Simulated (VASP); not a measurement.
# SiH4 on the (0 0 1) face of PtSe2, part 2 of 10

Does SiH4 stick to the (0 0 1) face of PtSe2, and does it stay whole? The molecule starts over a top site, inverted. The start is a cell from a database of measured crystal structures.

VASP 6.6.1, plane waves and PAW; the level of theory is named at each step.

So far. Step 2 (Relaxing the slab): The run ended after 8 ionic steps, 0.130 eV below its first step, once the forces on the free atoms met EDIFFG = -0.03.

The database entry behind the starting cell has ideal inner coordinates that were not refined, so it need not match the best structure at ambient conditions.

## Step 3: Potential and states of the slab

Level of this step: PBE with TS; plane waves and PAW (Se, Pt) (VASP).

A static run writes the electrostatic potential without exchange and correlation (LVHAR), which is flat in the vacuum and gives the level to count from. The dipole correction cancels the field that unlike faces would set up across the vacuum.

File INCAR:

```
SYSTEM = PtSe2
PREC = Normal
ENCUT = 300
EDIFF = 1E-06
NELM = 120
ISMEAR = 0
SIGMA = 0.05
LREAL = Auto
ALGO = Fast
GGA = PE
IVDW = 20
NBANDS = 72
LASPH = .TRUE.
LORBIT = 11
LWAVE = .FALSE.
LCHARG = .TRUE.
IDIPOL = 3
LDIPOL = .TRUE.
DIPOL = 0.5 0.5 0.413
LVHAR = .TRUE.
LVACPOTAV = .TRUE.
LELF = .TRUE.
NEDOS = 1500
```

File POSCAR:

```
PtSe2
1.0
    7.4480012092      0.0000000000      0.0000000000
   -3.7240006046      6.4501582546      0.0000000000
    0.0000000000      0.0000000000     22.5172000000
Se Pt
8 4
Direct
    0.3333333300      0.1666666700      0.3548398600
    0.3333333300      0.6666666700      0.3548398600
    0.8333333300      0.1666666700      0.3548398600
    0.8333333300      0.6666666700      0.3548398600
    0.1666666700      0.3333333300      0.4719982328
    0.1666666700      0.8333333300      0.4719982328
    0.6666666700      0.3333333300      0.4719982328
    0.6666666700      0.8333333300      0.4719982328
    0.0000000000      0.0000000000      0.4134518144
    0.0000000000      0.5000000000      0.4134518144
    0.5000000000      0.0000000000      0.4134518144
    0.5000000000      0.5000000000      0.4134518144
```

File KPOINTS:

```
Automatic mesh
0
Gamma
3 3 1
0 0 0
```

PAW data sets: Se and Pt (PBE family, release 64).

Started as:

```sh
$ mpirun -np 4 vasp_std
```

Numbers of over 12 decimals in the logs are rounded to 6 here.

Output:

```text
[banner, memory and clock lines left out]
running    4 mpi-ranks, on    1 nodes
 distrk:  each k-point on    4 cores,    1 groups
 distr:  one band on    1 cores,    4 groups

 POSCAR found type information on POSCAR SePt
 POSCAR found :  2 types and      12 ions
 LDA part: xc-table for (Slater+PW92), standard interpolation
 POSCAR, INCAR and KPOINTS ok, starting setup
 FFT: planning ... GRIDC
 FFT: planning ... GRID_SOFT
 FFT: planning ... GRID
 WAVECAR not read
 entering main loop
       N       E                     dE             d eps       ncg     rms          rms(c)
DAV:   1     0.561737125293E+03    0.56174E+03   -0.21548E+04   440   0.583E+02
DAV:   2     0.152258800121E+02   -0.54651E+03   -0.49910E+03   640   0.153E+02
DAV:   3    -0.589410202808E+02   -0.74167E+02   -0.72926E+02   544   0.618E+01
DAV:   4    -0.605483892040E+02   -0.16074E+01   -0.16023E+01   536   0.104E+01
DAV:   5    -0.605787365995E+02   -0.30347E-01   -0.30341E-01   520   0.139E+00    0.242E+01
RMM:   6    -0.579992285220E+02    0.25795E+01   -0.16538E+01   473   0.108E+01    0.134E+01
RMM:   7    -0.573390654121E+02    0.66016E+00   -0.24907E+00   442   0.460E+00    0.628E+00
RMM:   8    -0.571934060202E+02    0.14566E+00   -0.24141E-01   498   0.163E+00    0.915E-01
RMM:   9    -0.571903899437E+02    0.30161E-02   -0.79292E-02   524   0.798E-01    0.352E-01
RMM:  10    -0.571909596519E+02   -0.56971E-03   -0.72853E-03   556   0.251E-01    0.289E-01
RMM:  11    -0.571918647768E+02   -0.90512E-03   -0.23028E-03   529   0.125E-01    0.276E-01
RMM:  12    -0.571912649728E+02    0.59980E-03   -0.14359E-03   530   0.113E-01    0.155E-01
RMM:  13    -0.571912491301E+02    0.15843E-04   -0.34454E-04   532   0.522E-02    0.113E-01
RMM:  14    -0.571914002508E+02   -0.15112E-03   -0.10738E-04   536   0.266E-02    0.270E-02
RMM:  15    -0.571916370294E+02   -0.23678E-03   -0.11836E-04   549   0.234E-02    0.162E-01
RMM:  16    -0.571916471030E+02   -0.10074E-04   -0.30742E-05   541   0.131E-02    0.564E-02
RMM:  17    -0.571917518455E+02   -0.10474E-03   -0.28435E-05   550   0.116E-02    0.115E-02
RMM:  18    -0.571918282850E+02   -0.76439E-04   -0.60863E-06   487   0.600E-03    0.951E-03
RMM:  19    -0.571919018129E+02   -0.73528E-04   -0.55006E-06   455   0.489E-03    0.121E-03
RMM:  20    -0.571919218577E+02   -0.20045E-04   -0.10387E-06   426   0.220E-03    0.186E-03
RMM:  21    -0.571919310221E+02   -0.91644E-05   -0.35163E-07   382   0.121E-03    0.265E-03
RMM:  22    -0.571919356001E+02   -0.45780E-05   -0.12275E-07   314   0.831E-04    0.145E-03
RMM:  23    -0.571919359563E+02   -0.35625E-06   -0.24650E-08   251   0.581E-04
|                                                                             |
|           W    W    AA    RRRRR   N    N  II  N    N   GGGG   !!!           |
|           W    W   A  A   R    R  NN   N  II  NN   N  G    G  !!!           |
|           W    W  A    A  R    R  N N  N  II  N N  N  G       !!!           |
|           W WW W  AAAAAA  RRRRR   N  N N  II  N  N N  G  GGG   !            |
|           WW  WW  A    A  R   R   N   NN  II  N   NN  G    G                |
|           W    W  A    A  R    R  N    N  II  N    N   GGGG   !!!           |
|                                                                             |
|     Did not find any points to average over, which means that no vacuum     |
|     field-free region was found. Please increase the size of  your cell     |
|     in the dimension of the dipole correction to obtain accurate            |
|     workfunction values.                                                    |
|                                                                             |

 augmentation electrons   88.097024
 total        electrons   88.097024
 augmentation electrons   461.253192062150
 total        electrons   461.253192062150
 augmentation electrons   3.276646
 soft         electrons   84.820362
 total        electrons   88.097007
 translations:           1           1           0
   1 F= -.58707477E+02 E0= -.58707477E+02  d E =-.109476E-10
```

The job ended after 39 s (4 MPI ranks of Intel Xeon Platinum 8259CL at 2.50GHz (Skylake/Cascade Lake), shared host; peak memory 0.73 GiB; 2.5 min of CPU time).

From OUTCAR (step 3):

```text
 Subroutine GETGRP returns: Found  6 space group operations
 (whereof  6 operations were pure point group operations)

The static configuration has the point symmetry C_3v.

 Found      3 irreducible k-points:

   k-points           NKPTS =      3   k-points in BZ     NKDIM =      3   number of bands    NBANDS=     72

   NELECT =      88.0000    total number of electrons

 dipolmoment           0.000000      0.000000      0.000056 electrons x Angstroem

 E-fermi :  -2.9702

 k-point     1 :       0.0000    0.0000    0.0000
  band No.  band energies     occupation
    ...
     40      -4.6093      2.00000
     41      -4.4519      2.00000
     42      -3.8156      2.00000
     43      -3.1947      2.00000
     44      -3.1947      2.00000
     45      -0.8020      0.00000
     46      -0.8020      0.00000
     47      -0.8020      0.00000
     48      -0.4965      0.00000
     49      -0.4965      0.00000
    ...

 k-point     2 :       0.3333    0.0000    0.0000
  band No.  band energies     occupation
    ...
     40      -3.8248      2.00000
     41      -3.7729      2.00000
     42      -3.4378      2.00000
     43      -3.3755      2.00000
     44      -3.2644      2.00000
     45      -1.5561      0.00000
     46      -1.4139      0.00000
     47      -1.4139      0.00000
     48      -1.4120      0.00000
     49      -0.9221      0.00000
    ...

  Hirshfeld charges:
            ion         q(e)
   ------------------------------
      1     Se      -0.04929343
      2     Se      -0.04929343
      3     Se      -0.04929343
      4     Se      -0.04929343
      5     Se      -0.04927336
      6     Se      -0.04927336
      7     Se      -0.04927336
      8     Se      -0.04927336
      9     Pt       0.09856679
     10     Pt       0.09856679
     11     Pt       0.09856679
     12     Pt       0.09856679

  Edisp (eV):   -1.51554

  Total       1.44532     1.44532    -0.42163     0.00000     0.00000    -0.00000
  in kB       2.14068     2.14068    -0.62448     0.00000     0.00000    -0.00000
  external pressure =        1.22 kB  Pullay stress =        0.00 kB

 POSITION                                       TOTAL-FORCE (eV/Angst)
 -----------------------------------------------------------------------------------
      1.86200      1.07503      7.99000        -0.000000      0.000000      0.012258
     -0.00000      4.30011      7.99000        -0.000000     -0.000000      0.012258
      5.58600      1.07503      7.99000        -0.000000      0.000000      0.012258
      3.72400      4.30011      7.99000        -0.000000      0.000000      0.012258
      0.00000      2.15005     10.62808         0.000000     -0.000000      0.010785
     -1.86200      5.37513     10.62808         0.000000     -0.000000      0.010785
      3.72400      2.15005     10.62808         0.000000     -0.000000      0.010785
      1.86200      5.37513     10.62808         0.000000      0.000000      0.010785
      0.00000      0.00000      9.30978         0.000000     -0.000000     -0.023043
     -1.86200      3.22508      9.30978         0.000000     -0.000000     -0.023043
      3.72400      0.00000      9.30978         0.000000     -0.000000     -0.023043
      1.86200      3.22508      9.30978         0.000000     -0.000000     -0.023043
 -----------------------------------------------------------------------------------
    total drift:                                0.000004      0.000000     -0.047989

  FREE ENERGIE OF THE ION-ELECTRON SYSTEM (eV)
  ---------------------------------------------------
  free  energy   TOTEN  =       -58.7074771308 eV

  energy  without entropy=      -58.7074771308  energy(sigma->0) =      -58.70747713

 vacuum level on the upper side and lower side of the slab         2.498         2.498

[... 7 parts as in an earlier step ...]

[... 3 further parts left out ...]
```

Numbers from this step:

```
electronic cycles                                 : 23
Fermi energy                                      : -2.970 eV
dipole moment                                     : 0, 0, 5.60e-5 e·Å
vacuum levels                                     : 2.498, 2.498 eV
ionisation potentials of the upper and lower face : 5.693, 5.693 eV
electron affinities of the upper and lower face   : 4.054, 4.054 eV
```

The density of states has structure finer than the step of the table below, so its rows give means over 1 eV, whole bins alone (the curve runs from -12.0 to 9.46 eV). Peaks (eV: height): total -4.8: 43.5, -2.2: 38.8, -1.4: 40.5, 1.7: 44.8; Se s -4.5: 0.786, -3.4: 0.962, 1.8: 1.10, 7.1: 1.12; Se p -1.4: 13.5, -0.6: 12.7, -0.1: 13.5, 1.7: 13.9; Se d 5.5: 1.85, 6.3: 1.51, 7.2: 1.53, 8.1: 1.99; Pt s -5.6: 3.27, -2.0: 2.24, 5.5: 5.71, 6.3: 3.34.

Means over bins of 0.082 eV. The density of states by energy, zero at the valence-band top; means over each step; values in states/eV/cell:

| energy (eV) | total | Se s | Se p | Se d | Pt s | Pt p | Pt d |
| --- | --- | --- | --- | --- | --- | --- | --- |
| -7 | 0 | 0 | 0 | 0 | 0 | 0 | 0 |
| -6 | 3.20 | 0.0497 | 0.832 | 0.0205 | 0.601 | 0.0137 | 0.618 |
| -5 | 16.3 | 0.221 | 3.71 | 0.129 | 0.570 | 0.257 | 7.59 |
| -4 | 11.5 | 0.218 | 2.56 | 0.0800 | 0.358 | 0.351 | 4.98 |
| -3 | 8.62 | 0.121 | 1.30 | 0.0683 | 0.107 | 0.175 | 5.32 |
| -2 | 12.9 | 0.191 | 1.89 | 0.0841 | 0.583 | 0.356 | 7.67 |
| -1 | 13.5 | 0.110 | 4.63 | 0.0450 | 0.0461 | 0.915 | 4.26 |
| 0 | 6.04 | 0.00598 | 2.96 | 0.0145 | 9.0e-4 | 0.341 | 0.886 |
| 1 | 0.00891 | 3.9e-4 | 0.00241 | 1.4e-4 | 0 | 2.0e-4 | 0.00294 |
| 2 | 12.4 | 0.317 | 3.97 | 0.167 | 0.0189 | 0.0698 | 4.11 |
| 3 | 3.66 | 6.3e-4 | 1.61 | 0.0530 | 9.1e-5 | 0.00718 | 1.11 |
| 4 | 0.0908 | 0.0121 | 4.6e-4 | 2.4e-5 | 0.00873 | 0 | 7.3e-4 |
| 5 | 4.51 | 0.168 | 0.343 | 0.240 | 0.699 | 0.110 | 0.0966 |
| 6 | 12.3 | 0.269 | 1.03 | 0.572 | 1.25 | 0.433 | 0.197 |
| 7 | 11.1 | 0.245 | 0.465 | 0.360 | 0.224 | 0.341 | 0.133 |
| 8 | 12.0 | 0.162 | 0.512 | 0.633 | 0.0673 | 0.707 | 0.182 |

Zero at the Fermi level. Planar average of the electrostatic potential against height:

| height (Å) | planar average of the electrostatic potential (eV) |
| --- | --- |
| 0 | 5.47 |
| 1 | 5.47 |
| 2 | 5.47 |
| 3 | 5.47 |
| 4 | 5.47 |
| 5 | 5.46 |
| 6 | 5.33 |
| 7 | 3.16 |
| 8 | -7.29 |
| 9 | -9.97 |
| 10 | -8.43 |
| 11 | -5.39 |
| 12 | 4.68 |
| 13 | 5.42 |
| 14 | 5.47 |
| 15 | 5.47 |
| 16 | 5.47 |
| 17 | 5.47 |
| 18 | 5.47 |
| 19 | 5.47 |
| 20 | 5.47 |
| 21 | 5.47 |
| 22 | 5.47 |

Density of states in the PAW spheres, an atom over height of the layer and energy from the Fermi level.

Ten even steps from '_' (0.00 states/eV) to '@' (3.70 states/eV), each cell a mean:
```
______
______
::..::
..--..
..::..
..::..
__..__
..@@..
__--__
__--__
__++__
..++..
__::__
..==..
::@@::
__::__
__..__
______
______
______
______
______
```
Columns: height of the layer (Å) from 8 to 10.6; rows upwards: energy from the Fermi level (eV) from -7.9 to 0.5.

Valence density in the ca plane at fractional y = 0.000, with atoms of Pt within 0.2 Å of it. It is the smooth field of the valence electrons, not physical close to the nuclei.

Ten steps, logarithmic in the rise over the least value, from '0' (0.0 e/Å³) to '9' (3.4 e/Å³), each cell a mean:
```
00000000000000113579998642100000000000000000
00000000000000123467887542110000000000000000
00000000000001233456665543210000000000000000
00000000000001234554444544321000000000000000
00000000000001345544344554321000000000000000
00000000000001244544444554321000000000000000
00000000000001234455555543210000000000000000
00000000000000123457776543210000000000000000
00000000000000123468987642100000000000000000
00000000000000013579998642100000000000000000
00000000000000113579998642100000000000000000
00000000000000123467887542110000000000000000
00000000000001233456665543210000000000000000
00000000000001234554444544321000000000000000
00000000000001345544344554321000000000000000
00000000000001244544444554321000000000000000
00000000000001234455555543210000000000000000
00000000000000123457776543210000000000000000
00000000000000123468987642100000000000000000
00000000000000013579998642100000000000000000
```
Columns run along c (16.0 Å, from fractional 0.09 to 0.80 of the cell), rows up along a (7.4 Å). Atoms in or near the plane, at fractional coordinates: Pt at (0.41, 0.00), Pt at (0.41, 0.50).

ELF in the ca plane at fractional y = 0.000, with atoms of Pt within 0.2 Å of it. It is the smooth field of the valence electrons, not physical close to the nuclei.

Ten even steps from '0' (0.00) to '9' (0.72), each cell a mean:
```
00000000000000000001244100353100000000000000
00000000000000000012344322443210000000000000
00000000000000001245665444456543100000000000
00000000000000013578886433588886421000000000
00000000000000024799997422689998631050000000
00000000000002014689987423689997520000000000
00000000000001002356775434567764210100000000
00000000000000000123444444444321000000000000
00000000000000000001244101343100000000000000
00000000000000000001244100353100000000000000
00000000000000000001244100353100000000000000
00000000000000000012344322443210000000000000
00000000000000001245665444456543100000000000
00000000000000013578886433588886421000000000
00000000000000024799997422689998631050000000
00000000000002014689987423689997520000000000
00000000000001002356775434567764210100000000
00000000000000000123444444444321000000000000
00000000000000000001244101343100000000000000
00000000000000000001244100353100000000000000
```
Columns run along c (16.0 Å, from fractional 0.03 to 0.74 of the cell), rows up along a (7.4 Å). Atoms in or near the plane, at fractional coordinates: Pt at (0.41, 0.00), Pt at (0.41, 0.50).

Electrostatic potential energy in the ca plane at fractional y = 0.000, with atoms of Pt within 0.2 Å of it. With pseudopotentials it is smooth inside the atoms' cores, unlike the true potential.

Values in eV, 11 rows by 16 columns, each cell a mean:
```
  2   2   2   2   2   2   2  -3 -37 -27   0   2   2   2   2   2
  2   2   2   2   2   2   1  -2 -10  -7  -1   2   2   2   2   2
  2   2   2   2   2   2   0  -5  -2  -3  -4   1   2   2   2   2
  2   2   2   2   2   2   1  -3  -5  -4  -2   2   2   2   2   2
  2   2   2   2   2   2   2  -3 -33 -24   0   2   2   2   2   2
  2   3   2   2   2   2   2  -5 -40 -32   0   2   2   2   2   2
  2   2   2   2   2   2   2  -2 -25 -17   0   2   2   2   2   2
  2   2   2   2   2   2   0  -4  -2  -3  -3   1   2   2   2   2
  2   2   2   2   2   2   0  -5  -2  -3  -4   1   2   2   2   3
  2   2   2   2   2   2   1  -2 -18 -12  -1   2   2   2   2   2
  2   2   2   2   2   2   2  -4 -39 -31   0   2   2   2   2   2
```
Columns run along c (16.0 Å, from fractional 0.03 to 0.74 of the cell; values clipped at the 3rd and 97th percentile), rows up along a (7.4 Å). Atoms in or near the plane, at fractional coordinates: Pt at (0.41, 0.00), Pt at (0.41, 0.50).

The map of layer states is cut here 0.5 eV above the Fermi level, so it leaves out the states above that.

The vacuum level lies 5.69 eV above the highest filled level at the upper face; both faces agree, as the slab has next to no dipole.

The program found no field-free point at its default tolerance, but its printed level agrees with the flat part of the planar average.

(Continued in part 3 of 10.)

[Lines on the potential files, build, host, timing and source positions are cut from VASP's logs without a mark.]

[Logs are printed without paths, hosts, clocks, repeated set-up lines and the standing remarks that a program may print on its own settings, such as how far it seeks lower states.]

[Hosts, paths, dates, database ids (printed as entryN), source tags and the programs' standing remarks are cut or masked in the printed files.]

[Runs that stopped without an error message from VASP are left out.]

[In band tables of VASP the shares of atoms and orbitals are scaled to a sum of 1 inside the atoms' spheres.]
